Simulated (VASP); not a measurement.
# Vibrations of SmS: a test of the settings, part 2 of 2

How far do the zone-centre frequencies of SmS depend on the numerical settings? The starting structure is a computed structure from the Materials Project.

VASP 6.6.1.

Results so far: reference T1u 195.2 cm⁻¹.

## (3) Modes with a 6×6×6 mesh

Level of this step: LDA, DFT+U (Sm f 6 eV), spin-polarised from a ferromagnetic start; plane waves and PAW (Sm, S) (VASP).

Against step 2 the input has a 6×6×6 mesh.

Input file INCAR:

```
SYSTEM = SmS
PREC = Accurate
ENCUT = 450
EDIFF = 1E-08
NELM = 150
ISMEAR = 0
SIGMA = 0.05
LREAL = .FALSE.
ALGO = Normal
GGA = CA
NBANDS = 21
ISPIN = 2
MAGMOM = 5 0
LDAU = .TRUE.
LDAUTYPE = 2
LDAUL = 3 -1
LDAUU = 6 0
LDAUJ = 0 0
LDAUPRINT = 1
LASPH = .TRUE.
LMAXMIX = 6
AMIX = 0.2
BMIX = 1E-04
AMIX_MAG = 0.8
BMIX_MAG = 1E-04
LORBIT = 11
LWAVE = .FALSE.
LCHARG = .FALSE.
KPAR = 4
IBRION = 6
NFREE = 2
POTIM = 0.015
NSW = 1
ISIF = 2
```

Input file POSCAR:

```
SmS
1.0
    0.0000000000      2.9037478030      2.9037478030
    2.9037478030      0.0000000000      2.9037478030
    2.9037478030      2.9037478030      0.0000000000
Sm S
1 1
Direct
    0.5000000000      0.5000000000      0.5000000000
    0.0000000000      0.0000000000      0.0000000000
```

Input file KPOINTS:

```
Automatic mesh
0
Gamma
6 6 6
0 0 0
```

Potentials, in the order of the species: Sm and S (PBE family, release 64).

On the command line:

```sh
mpirun -np 4 vasp_std
```

The program printed:

```text
[banner, memory and clock lines left out]
running    4 mpi-ranks, on    1 nodes
[...]
[... a notice as in an earlier step ...]

 LDA part: xc-table for (Slater(with rela. corr.)+CA(PZ))
 , standard interpolation
 POSCAR, INCAR and KPOINTS ok, starting setup
[...]
entering main loop
       N       E                     dE             d eps       ncg     rms          rms(c)
DAV:   1     0.136917742942E+03    0.13692E+03   -0.71986E+03  1748   0.344E+03
DAV:   2     0.107325751175E+02   -0.12619E+03   -0.11346E+03  1820   0.335E+02
DAV:   3    -0.808054147077E+01   -0.18813E+02   -0.18362E+02  2155   0.109E+02
DAV:   4    -0.102884055982E+02   -0.22079E+01   -0.21373E+01  2503   0.279E+01
[...]
DAV:  21    -0.174439963236E+02   -0.10704E-05   -0.87285E-07  2333   0.194E-02    0.708E-03
DAV:  22    -0.174439963469E+02   -0.23353E-07   -0.73531E-08  2282   0.260E-03    0.180E-03
DAV:  23    -0.174439963452E+02    0.17658E-08   -0.23192E-08  1560   0.329E-03
   1 F= -.17443996E+02 E0= -.17443412E+02  d E =-.116962E-02  mag=     5.9893
[... from here on, the cycles between the ionic steps are left out ...]
   2 F= -.17443559E+02 E0= -.17442961E+02  d E =-.119565E-02  mag=     5.9892
   3 F= -.17443559E+02 E0= -.17442961E+02  d E =-.119568E-02  mag=     5.9892
   4 F= -.17443560E+02 E0= -.17442962E+02  d E =-.119564E-02  mag=     5.9892
   5 F= -.17443560E+02 E0= -.17442962E+02  d E =-.119568E-02  mag=     5.9892
 Finite differences progress:
  Degree of freedom:   2/  2
  Displacement:        2/  2
  Total:               4/  4
```

The job ended after 56 s (4 MPI ranks of Intel Xeon 6975P-C (Granite Rapids), shared host; peak memory 0.87 GiB).

Parts of OUTCAR (step 3):

```text
  Total       -0.0472505     -0.0540603     -0.0540603     -0.0000000     -0.0000000      0.0000000
  in kB       -1.5460041     -1.7688137     -1.7688137     -0.0000000     -0.0000000      0.0000000
  external PRESSURE =      -1.6945438 kB  Pullay stress =       0.0000000 kB

 POSITION                                       TOTAL-FORCE (eV/Angst)
 -----------------------------------------------------------------------------------
      2.90375      2.90375      2.90375        -0.058091      0.000000      0.000000
     -0.01500      0.00000      0.00000         0.058091      0.000000      0.000000
 -----------------------------------------------------------------------------------
    total drift:                               -0.000144     -0.000000     -0.000000

  FREE ENERGIE OF THE ION-ELECTRON SYSTEM (eV)
  ---------------------------------------------------
  free  energy   TOTEN  =       -17.4435602162 eV

  energy  without entropy=      -17.4423645368  energy(sigma->0) =      -17.44296238

 magnetization (x)
# of ion       s       p       d       f       tot
--------------------------------------------------
    1       -0.012  -0.070   0.066   5.717   5.700
    2       -0.007  -0.057   0.000   0.000  -0.064
--------------------------------------------------
tot         -0.018  -0.128   0.066   5.717   5.636

[... 1 part as in an earlier step ...]

[... 2 further parts left out ...]
[key lines of the parts left out:]
E-fermi :   3.9279
```

The last energy, forces and stress in OUTCAR belong to the last displaced cell, not to that of POSCAR.

With a 6×6×6 mesh the mode is T1u 199.6 cm⁻¹, +4.4 cm⁻¹ from the reference.

## (4) Modes with a cutoff of 340 eV

Against step 2 the input has ENCUT = 340.

Edit INCAR of step 3 so:

```diff
@@ -2,3 +2,3 @@
 PREC = Accurate
-ENCUT = 450
+ENCUT = 340
 EDIFF = 1E-08
```

POSCAR is that of step 3.

Input file KPOINTS:

```
Automatic mesh
0
Gamma
10 10 10
0 0 0
```

On the command line:

```sh
mpirun -np 4 vasp_std
```

The program printed:

```text
[... set-up lines as in an earlier step ...]
 entering main loop
       N       E                     dE             d eps       ncg     rms          rms(c)
DAV:   1     0.114963123085E+03    0.11496E+03   -0.65364E+03  4989   0.202E+03
DAV:   2     0.570336103406E+01   -0.10926E+03   -0.98632E+02  4829   0.252E+02
DAV:   3    -0.782766539943E+01   -0.13531E+02   -0.13267E+02  5538   0.789E+01
DAV:   4    -0.103276562339E+02   -0.25000E+01   -0.24726E+01  7318   0.235E+01
[...]
DAV:  20    -0.174367293278E+02   -0.70942E-06   -0.88534E-08  6105   0.384E-03    0.358E-03
DAV:  21    -0.174367293751E+02   -0.47299E-07   -0.22526E-08  4913   0.198E-03    0.193E-03
DAV:  22    -0.174367293823E+02   -0.71991E-08   -0.18481E-08  4638   0.150E-03
   1 F= -.17436729E+02 E0= -.17436497E+02  d E =-.464056E-03  mag=     5.9926
[...]
2 F= -.17436313E+02 E0= -.17436082E+02  d E =-.461958E-03  mag=     5.9927
[...]
3 F= -.17436313E+02 E0= -.17436082E+02  d E =-.461987E-03  mag=     5.9927
[...]
4 F= -.17436314E+02 E0= -.17436083E+02  d E =-.461958E-03  mag=     5.9927
[...]
5 F= -.17436314E+02 E0= -.17436083E+02  d E =-.461933E-03  mag=     5.9927
 Finite differences progress:
  Degree of freedom:   2/  2
  Displacement:        2/  2
  Total:               4/  4
```

It took 2 min on 4 MPI ranks; peak memory 1.3 GiB; 7.8 min of CPU time.

Parts of OUTCAR (step 4):

```text
  Total        0.0392736      0.0328402      0.0328402      0.0000000      0.0000000     -0.0000000
  in kB        1.2850040      1.0745074      1.0745074      0.0000000      0.0000000     -0.0000000
  external PRESSURE =       1.1446729 kB  Pullay stress =       0.0000000 kB

 POSITION                                       TOTAL-FORCE (eV/Angst)
 -----------------------------------------------------------------------------------
      2.90375      2.90375      2.90375        -0.055403      0.000000      0.000000
     -0.01500      0.00000      0.00000         0.055403      0.000000      0.000000
 -----------------------------------------------------------------------------------
    total drift:                               -0.000136     -0.000000     -0.000000

  FREE ENERGIE OF THE ION-ELECTRON SYSTEM (eV)
  ---------------------------------------------------
  free  energy   TOTEN  =       -17.4363143921 eV

  energy  without entropy=      -17.4358524594  energy(sigma->0) =      -17.43608343

 magnetization (x)
# of ion       s       p       d       f       tot
--------------------------------------------------
    1       -0.012  -0.066   0.063   5.727   5.712
    2       -0.007  -0.057   0.000   0.000  -0.063
--------------------------------------------------
tot         -0.018  -0.123   0.063   5.727   5.648

[... 1 part as in an earlier step ...]

[... 2 further parts left out ...]
[key lines of the parts left out:]
E-fermi :   4.0386
```

With a cutoff of 340 eV the mode is T1u 195.0 cm⁻¹, -0.2 cm⁻¹ from the reference.

## (5) Modes with a 14×14×14 mesh

Against step 2 the input has a 14×14×14 mesh.

Edit INCAR of step 4 so:

```diff
@@ -2,3 +2,3 @@
 PREC = Accurate
-ENCUT = 340
+ENCUT = 450
 EDIFF = 1E-08
```

POSCAR is that of step 4.

Input file KPOINTS:

```
Automatic mesh
0
Gamma
14 14 14
0 0 0
```

On the command line:

```sh
mpirun -np 4 vasp_std
```

The program printed:

```text
[... set-up lines as in an earlier step ...]
 entering main loop
       N       E                     dE             d eps       ncg     rms          rms(c)
DAV:   1     0.130666229803E+03    0.13067E+03   -0.72286E+03 11717   0.343E+03
DAV:   2     0.892664729018E+01   -0.12174E+03   -0.10905E+03 11642   0.337E+02
DAV:   3    -0.816953546715E+01   -0.17096E+02   -0.16720E+02 14157   0.105E+02
DAV:   4    -0.103038673452E+02   -0.21343E+01   -0.20890E+01 16516   0.256E+01
[...]
DAV:  20    -0.174447079334E+02   -0.18393E-05   -0.92153E-08 14753   0.545E-03    0.497E-03
DAV:  21    -0.174447081794E+02   -0.24600E-06   -0.12551E-07 13733   0.688E-03    0.207E-03
DAV:  22    -0.174447081792E+02    0.17371E-09   -0.35166E-08 12542   0.207E-03
   1 F= -.17444708E+02 E0= -.17444499E+02  d E =-.419281E-03  mag=     5.9944
[...]
2 F= -.17444290E+02 E0= -.17444081E+02  d E =-.418407E-03  mag=     5.9944
[...]
3 F= -.17444290E+02 E0= -.17444081E+02  d E =-.418421E-03  mag=     5.9944
[...]
4 F= -.17444291E+02 E0= -.17444082E+02  d E =-.418415E-03  mag=     5.9944
[...]
5 F= -.17444291E+02 E0= -.17444082E+02  d E =-.418413E-03  mag=     5.9944
 Finite differences progress:
  Degree of freedom:   2/  2
  Displacement:        2/  2
  Total:               4/  4
```

It took 6.5 min on 4 MPI ranks; peak memory 2.5 GiB.

OUTCAR, selected parts (step 5):

```text
  Total        0.0077991      0.0015666      0.0015666      0.0000000      0.0000000     -0.0000000
  in kB        0.2551801      0.0512579      0.0512579      0.0000000      0.0000000     -0.0000000
  external PRESSURE =       0.1192319 kB  Pullay stress =       0.0000000 kB

 POSITION                                       TOTAL-FORCE (eV/Angst)
 -----------------------------------------------------------------------------------
      2.90375      2.90375      2.90375        -0.055654      0.000000      0.000000
     -0.01500      0.00000      0.00000         0.055654      0.000000      0.000000
 -----------------------------------------------------------------------------------
    total drift:                               -0.000253     -0.000000     -0.000000

  FREE ENERGIE OF THE ION-ELECTRON SYSTEM (eV)
  ---------------------------------------------------
  free  energy   TOTEN  =       -17.4442913341 eV

  energy  without entropy=      -17.4438729209  energy(sigma->0) =      -17.44408213

 magnetization (x)
# of ion       s       p       d       f       tot
--------------------------------------------------
    1       -0.012  -0.070   0.064   5.724   5.706
    2       -0.007  -0.056   0.000   0.000  -0.063
--------------------------------------------------
tot         -0.018  -0.127   0.064   5.724   5.643

[... 1 part as in an earlier step ...]

[... 2 further parts left out ...]
[key lines of the parts left out:]
E-fermi :   4.0356
```

With a 14×14×14 mesh the mode is T1u 195.4 cm⁻¹, +0.2 cm⁻¹ from the reference.

## (6) Modes with a smearing width of 0.02 eV

Against step 2 the input has SIGMA = 0.02.

Edit INCAR of step 5 so:

```diff
@@ -6,3 +6,3 @@
 ISMEAR = 0
-SIGMA = 0.05
+SIGMA = 0.02
 LREAL = .FALSE.
```

POSCAR is that of step 5.

Input file KPOINTS:

```
Automatic mesh
0
Gamma
10 10 10
0 0 0
```

On the command line:

```sh
mpirun -np 4 vasp_std
```

The program printed:

```text
[... set-up lines as in an earlier step ...]
 entering main loop
       N       E                     dE             d eps       ncg     rms          rms(c)
DAV:   1     0.130941898143E+03    0.13094E+03   -0.72445E+03  5328   0.347E+03
DAV:   2     0.889543637935E+01   -0.12205E+03   -0.10962E+03  5245   0.340E+02
DAV:   3    -0.814933587372E+01   -0.17045E+02   -0.16688E+02  6408   0.103E+02
DAV:   4    -0.102871548798E+02   -0.21378E+01   -0.20935E+01  7355   0.252E+01
[...]
DAV:  24    -0.159546131950E+02   -0.34668E-07   -0.30339E-08  4454   0.275E-03    0.266E-03
DAV:  25    -0.159546131722E+02    0.22709E-07   -0.20267E-07  5344   0.847E-03    0.129E-03
DAV:  26    -0.159546131735E+02   -0.12433E-08   -0.96962E-09  4224   0.578E-04
   1 F= -.15954613E+02 E0= -.15952972E+02  d E =-.328185E-02  mag=     5.8527
[...]
2 F= -.15954098E+02 E0= -.15952456E+02  d E =-.328274E-02  mag=     5.8529
[...]
3 F= -.15954098E+02 E0= -.15952456E+02  d E =-.328299E-02  mag=     5.8529
[...]
4 F= -.15954104E+02 E0= -.15952463E+02  d E =-.328276E-02  mag=     5.8529
[...]
5 F= -.15954104E+02 E0= -.15952463E+02  d E =-.328275E-02  mag=     5.8529
 Finite differences progress:
  Degree of freedom:   2/  2
  Displacement:        2/  2
  Total:               4/  4
```

Wall time 4.3 min (4 MPI ranks); peak memory 1.4 GiB; 15 min of CPU time.

Parts of OUTCAR (step 6):

```text
  Total       -1.0951811     -1.1010068     -1.1010068      0.0000000      0.0000000      0.0000000
  in kB      -35.8335516    -36.0241642    -36.0241642      0.0000000      0.0000000      0.0000000
  external PRESSURE =     -35.9606267 kB  Pullay stress =       0.0000000 kB

 POSITION                                       TOTAL-FORCE (eV/Angst)
 -----------------------------------------------------------------------------------
      2.90375      2.90375      2.90375        -0.067860      0.000000      0.000000
     -0.01500      0.00000      0.00000         0.067860      0.000000      0.000000
 -----------------------------------------------------------------------------------
    total drift:                                0.000028     -0.000000     -0.000000

  FREE ENERGIE OF THE ION-ELECTRON SYSTEM (eV)
  ---------------------------------------------------
  free  energy   TOTEN  =       -15.9541043259 eV

  energy  without entropy=      -15.9508215744  energy(sigma->0) =      -15.95246295

 magnetization (x)
# of ion       s       p       d       f       tot
--------------------------------------------------
    1       -0.011  -0.070   0.077   5.562   5.558
    2       -0.007  -0.058   0.000   0.000  -0.065
--------------------------------------------------
tot         -0.018  -0.128   0.077   5.562   5.493

[... 2 parts as in an earlier step ...]

[... 1 further part left out ...]
[key lines of the parts left out:]
E-fermi :   4.5352
```

This run isn't used: on the reference's cell it ended in another electronic state than the reference (by its energy or moment), so its modes show no effect of the setting.

## (7) Comparison

```tsv
run	ended	T1u	core minutes
reference	converged	195.2	10.1
a 6×6×6 mesh	converged	199.6	3.73
a cutoff of 340 eV	converged	195.0	7.87
a 14×14×14 mesh	converged	195.4	26.1
a smearing width of 0.02 eV	finished, not usable	-	17.1
```

Modes are in cm⁻¹, degenerate ones as one, matched between runs by symmetry and order. A number in brackets counts the listed modes of one symmetry from the lowest. The symmetry labels come from an automatic analysis and can be wrong where levels nearly coincide. Core minutes are wall time times ranks of the run shown, on a shared host.

## (8) What came out

```json
{"T1u, reference": "195.2 cm⁻¹", "T1u, a 6×6×6 mesh": "199.6 cm⁻¹", "T1u, a cutoff of 340 eV": "195.0 cm⁻¹", "T1u, a 14×14×14 mesh": "195.4 cm⁻¹"}
```

What this shows: The largest change comes with a 6×6×6 mesh: +4.4 cm⁻¹ in T1u. On finer settings the modes change by up to +0.2 cm⁻¹ in T1u with a 14×14×14 mesh. These runs have no gap; if the crystal is a semiconductor, they miss the splitting of its polar modes and hang more on mesh and smearing. Other changes move the modes by more: +4.4 cm⁻¹ in T1u with a 6×6×6 mesh. No result to use came from a smearing width of 0.02 eV. Further runs on this material are not shown.

[Lines on the potential files, build, host, timing and source positions are cut from VASP's logs without a mark.]

[Logs are printed without paths, hosts, clocks, repeated set-up lines and the standing remarks that a program may print on its own settings, such as how far it seeks lower states.]

[Hosts, paths, dates, database ids (printed as entryN), source tags and the programs' standing remarks are cut or masked in the printed files.]
